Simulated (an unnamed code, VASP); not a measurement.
# Si3Ru2 (Pbcn) in two plane-wave programs, part 2 of 2

Aim: how closely do two programs agree when they are given the same cell, functional and k mesh? Of the first pair: The structure shown is the start of the unnamed-code relaxation below; VASP solves that cell, so the two are compared at the walk's first step.

VASP 6.6.1 and the unnamed code.

So far. Step 3 (VASP: single point, PBEsol, start cell, pair 1): The run ends at a pressure of -2.57 GPa, with forces up to 0.18 eV/Å.

**4. Differences**

Known differences besides the potentials themselves: the data sets hold 352 valence electrons in the unnamed code (on its PAW soft_1 files) and 320 in VASP; the cutoff is 420 eV in the unnamed code and 400 eV in VASP (PREC = Accurate, projectors in real space); the unnamed code makes its cores anew for this functional, VASP keeps those of its PBE data sets. Total energies have different zeros and are not compared.

Forces on 10 of the 40 atoms, those with the largest forces and the largest differences (eV/Å; atoms numbered as in POSCAR):

```tsv
atom	unnamed code x, y, z	VASP x, y, z
Si18	-0.058, -0.130, -0.124	-0.056, -0.126, -0.123
Si19	-0.058, 0.130, 0.124	-0.056, 0.126, 0.123
Si20	0.058, -0.130, 0.124	0.056, -0.126, 0.123
Si21	-0.058, -0.130, 0.124	-0.056, -0.126, 0.123
Si22	0.058, 0.130, 0.124	0.056, 0.126, 0.123
Si23	0.058, -0.130, -0.124	0.056, -0.126, -0.123
Si24	-0.058, 0.130, -0.124	-0.056, 0.126, -0.123
Ru38	-0.076, 0.033, -0.032	-0.078, 0.034, -0.039
Ru39	-0.076, -0.033, 0.032	-0.078, -0.034, 0.039
Ru40	0.076, 0.033, 0.032	0.078, 0.034, 0.039
```

The forces differ by 3.0 meV/Å r.m.s., which is 4.7 % of the r.m.s. force of 0.064 eV/Å (both taken over all components).

**5. The unnamed code: relaxation, PBEsol**

This run makes the geometry at which the two programs are then compared. The cell compared in this pair holds 543.64 Å³, against 550.27 Å³ for the pair before.

The structure compared here is the end of the unnamed-code relaxation.

This is the run of step 2 again, met here at its other cell.

**6. VASP: single point, PBEsol, relaxed cell, pair 2**

The same cell, functional, mesh and smearing now go to VASP, with its own data sets.

Contents of INCAR:

```
SYSTEM = Si3Ru2
PREC = Accurate
ENCUT = 500
EDIFF = 1E-06
NELM = 120
ISMEAR = -1
SIGMA = 0.01
LREAL = Auto
ALGO = Normal
GGA = PS
NBANDS = 188
LASPH = .TRUE.
LORBIT = 11
LWAVE = .FALSE.
LCHARG = .FALSE.
ISIF = 2
GGA_COMPAT = .FALSE.
EFERMI = MIDGAP
KPAR = 4
```

Contents of POSCAR:

```
Si3Ru2
1.0
   11.0241990617      0.0000000000      0.0000000000
    0.0000000000      8.9375581460      0.0000000000
    0.0000000000      0.0000000000      5.5175435930
Si Ru
24 16
Direct
    0.3697997429      0.1073162330      0.6058944104
    0.1302002571      0.3926837670      0.1058944104
    0.6302002571      0.1073162330      0.8941055896
    0.8697997429      0.3926837670      0.3941055896
    0.6302002571      0.8926837670      0.3941055896
    0.8697997429      0.6073162330      0.8941055896
    0.3697997429      0.8926837670      0.1058944104
    0.1302002571      0.6073162330      0.6058944104
    0.1802368426      0.0630050416      0.9134560097
    0.3197631574      0.4369949584      0.4134560097
    0.8197631574      0.0630050416      0.5865439903
    0.6802368426      0.4369949584      0.0865439903
    0.8197631574      0.9369949584      0.0865439903
    0.6802368426      0.5630050416      0.5865439903
    0.1802368426      0.9369949584      0.4134560097
    0.3197631574      0.5630050416      0.9134560097
    0.4265165695      0.7073200703      0.5558596097
    0.0734834305      0.7926799297      0.0558596097
    0.5734834305      0.7073200703      0.9441403903
    0.9265165695      0.7926799297      0.4441403903
    0.5734834305      0.2926799297      0.4441403903
    0.9265165695      0.2073200703      0.9441403903
    0.4265165695      0.2926799297      0.0558596097
    0.0734834305      0.2073200703      0.5558596097
    0.5000000000      0.9249551039      0.7500000000
    1.0000000000      0.5750448961      0.2500000000
    0.5000000000      0.0750448961      0.2500000000
    1.0000000000      0.4249551039      0.7500000000
    0.5000000000      0.4591690075      0.7500000000
    1.0000000000      0.0408309925      0.2500000000
    0.5000000000      0.5408309925      0.2500000000
    1.0000000000      0.9591690075      0.7500000000
    0.2539201313      0.3126524060      0.7643756214
    0.2460798687      0.1873475940      0.2643756214
    0.7460798687      0.3126524060      0.7356243786
    0.7539201313      0.1873475940      0.2356243786
    0.7460798687      0.6873475940      0.2356243786
    0.7539201313      0.8126524060      0.7356243786
    0.2539201313      0.6873475940      0.2643756214
    0.2460798687      0.8126524060      0.7643756214
```

Contents of KPOINTS:

```
Automatic mesh
0
Gamma
3 3 5
0 0 0
```

Potentials, in the order of the species: Si and Ru_pv (PBE family, release 64).

Run with:

```console
$ mpirun -np 4 vasp_std
```

Numbers of over 12 decimals in the logs are rounded to 6 here.

Log:

```text
[banner, memory and clock lines left out]
running    4 mpi-ranks, on    1 nodes
[...]
[... a notice as in an earlier step ...]

 LDA part: xc-table for (Slater+PW92), standard interpolation
 POSCAR, INCAR and KPOINTS ok, starting setup
[...]
entering main loop
       N       E                     dE             d eps       ncg     rms          rms(c)
DAV:   1     0.312795484877E+04    0.31280E+04   -0.16994E+05  5088   0.163E+03
DAV:   2    -0.106809906016E+03   -0.32348E+04   -0.30996E+04  4856   0.461E+02
DAV:   3    -0.334560478497E+03   -0.22775E+03   -0.22207E+03  5632   0.104E+02
DAV:   4    -0.341247165574E+03   -0.66867E+01   -0.66542E+01  5304   0.166E+01
[...]
DAV:  16    -0.328410065176E+03    0.17404E-05   -0.18865E-06  2960   0.560E-03    0.433E-03
DAV:  17    -0.328410063824E+03    0.13516E-05   -0.97636E-07  2704   0.301E-03    0.106E-03
DAV:  18    -0.328410063815E+03    0.88039E-08   -0.19136E-07  2664   0.150E-03
   1 F= -.32841006E+03 E0= -.32841006E+03  d E =-.411501E-13
```

Parts of OUTCAR (step 6):

```text
  Total        0.4257698      0.4439595      0.4626698      0.0000000      0.0000000      0.0000000
  in kB        1.2547978      1.3084051      1.3635467      0.0000000      0.0000000      0.0000000
  external PRESSURE =       1.3089165 kB  Pullay stress =       0.0000000 kB

 POSITION                                       TOTAL-FORCE (eV/Angst)
 -----------------------------------------------------------------------------------
      4.07675      0.95915      3.34305        -0.001440      0.000445     -0.000523
      1.43535      3.50963      0.58428         0.001440     -0.000445     -0.000523
      6.94745      0.95915      4.93327         0.001440      0.000445      0.000523
      9.58885      3.50963      2.17449        -0.001440     -0.000445      0.000523
      6.94745      7.97841      2.17449         0.001440     -0.000445      0.000523
      9.58885      5.42792      4.93327        -0.001440      0.000445      0.000523
      4.07675      7.97841      0.58428        -0.001440     -0.000445     -0.000523
      1.43535      5.42792      3.34305         0.001440      0.000445     -0.000523
      1.98697      0.56311      5.04003        -0.001674     -0.001370     -0.002888
      3.52513      3.90567      2.28126         0.001674      0.001370     -0.002888
      9.03723      0.56311      3.23628         0.001674     -0.001370      0.002888
      7.49907      3.90567      0.47751        -0.001674      0.001370      0.002888
      9.03723      8.37445      0.47751         0.001674      0.001370      0.002888
      7.49907      5.03189      3.23628        -0.001674     -0.001370      0.002888
[...]
-----------------------------------------------------------------------------------
    total drift:                               -0.000000     -0.000000     -0.000000

  FREE ENERGIE OF THE ION-ELECTRON SYSTEM (eV)
  ---------------------------------------------------
  free  energy   TOTEN  =      -328.4100638154 eV

  energy  without entropy=     -328.4100638154  energy(sigma->0) =     -328.41006382

[... 2 further parts left out ...]
[key lines of the parts left out:]
E-fermi :  11.4786
```

The run ends at a pressure of 0.13 GPa, with forces up to 0.0069 eV/Å.

**7. Differences**

What differs besides the data sets and the points named for the pairs above, as far as they apply: the data sets hold 352 valence electrons in the unnamed code (on its PAW soft_1 files) and 320 in VASP; the cutoff is 420 eV in the unnamed code and 500 eV in VASP (PREC = Accurate, projectors in real space); the unnamed code's pressure holds a Pulay correction, VASP's none. Total energies have different zeros and are not compared.

Both answers:

```tsv
quantity	unnamed code	VASP	difference
pressure (GPa)	0.00	0.13	-0.13
gap on the k mesh (eV)	0.544	0.543	+0.001
```

The largest component of a force difference here is 8 meV/Å. A gap on the mesh is an upper bound, since the band edges may lie between its points.

**8. Results**

- r.m.s. force difference (single point, PBEsol, start cell, pair 1): 3.0 meV/Å
- difference in gap on the k mesh (single point, PBEsol, relaxed cell, pair 2): 0.0010 eV

**Reading.** The r.m.s. force difference is 3.0 meV/Å (single point, PBEsol, start cell, pair 1), within the 12 meV/Å picked in this series as the mark of a large difference. The data sets hold unlike numbers of valence electrons (352 in the unnamed code and 320 in VASP), so part of the differences may come from the potentials. How closely two codes agree says nothing of how well the functional describes the real material.

[Lines on the potential files, build, host, timing and source positions are cut from VASP's logs without a mark.]

[Logs are printed without paths, hosts, clocks, repeated set-up lines and the standing remarks that a program may print on its own settings, such as how far it seeks lower states.]

[Hosts, paths, dates, database ids (printed as entryN), source tags and the programs' standing remarks are cut or masked in the printed files.]

[VASP runs that did not converge can be left out without a line of their own.]
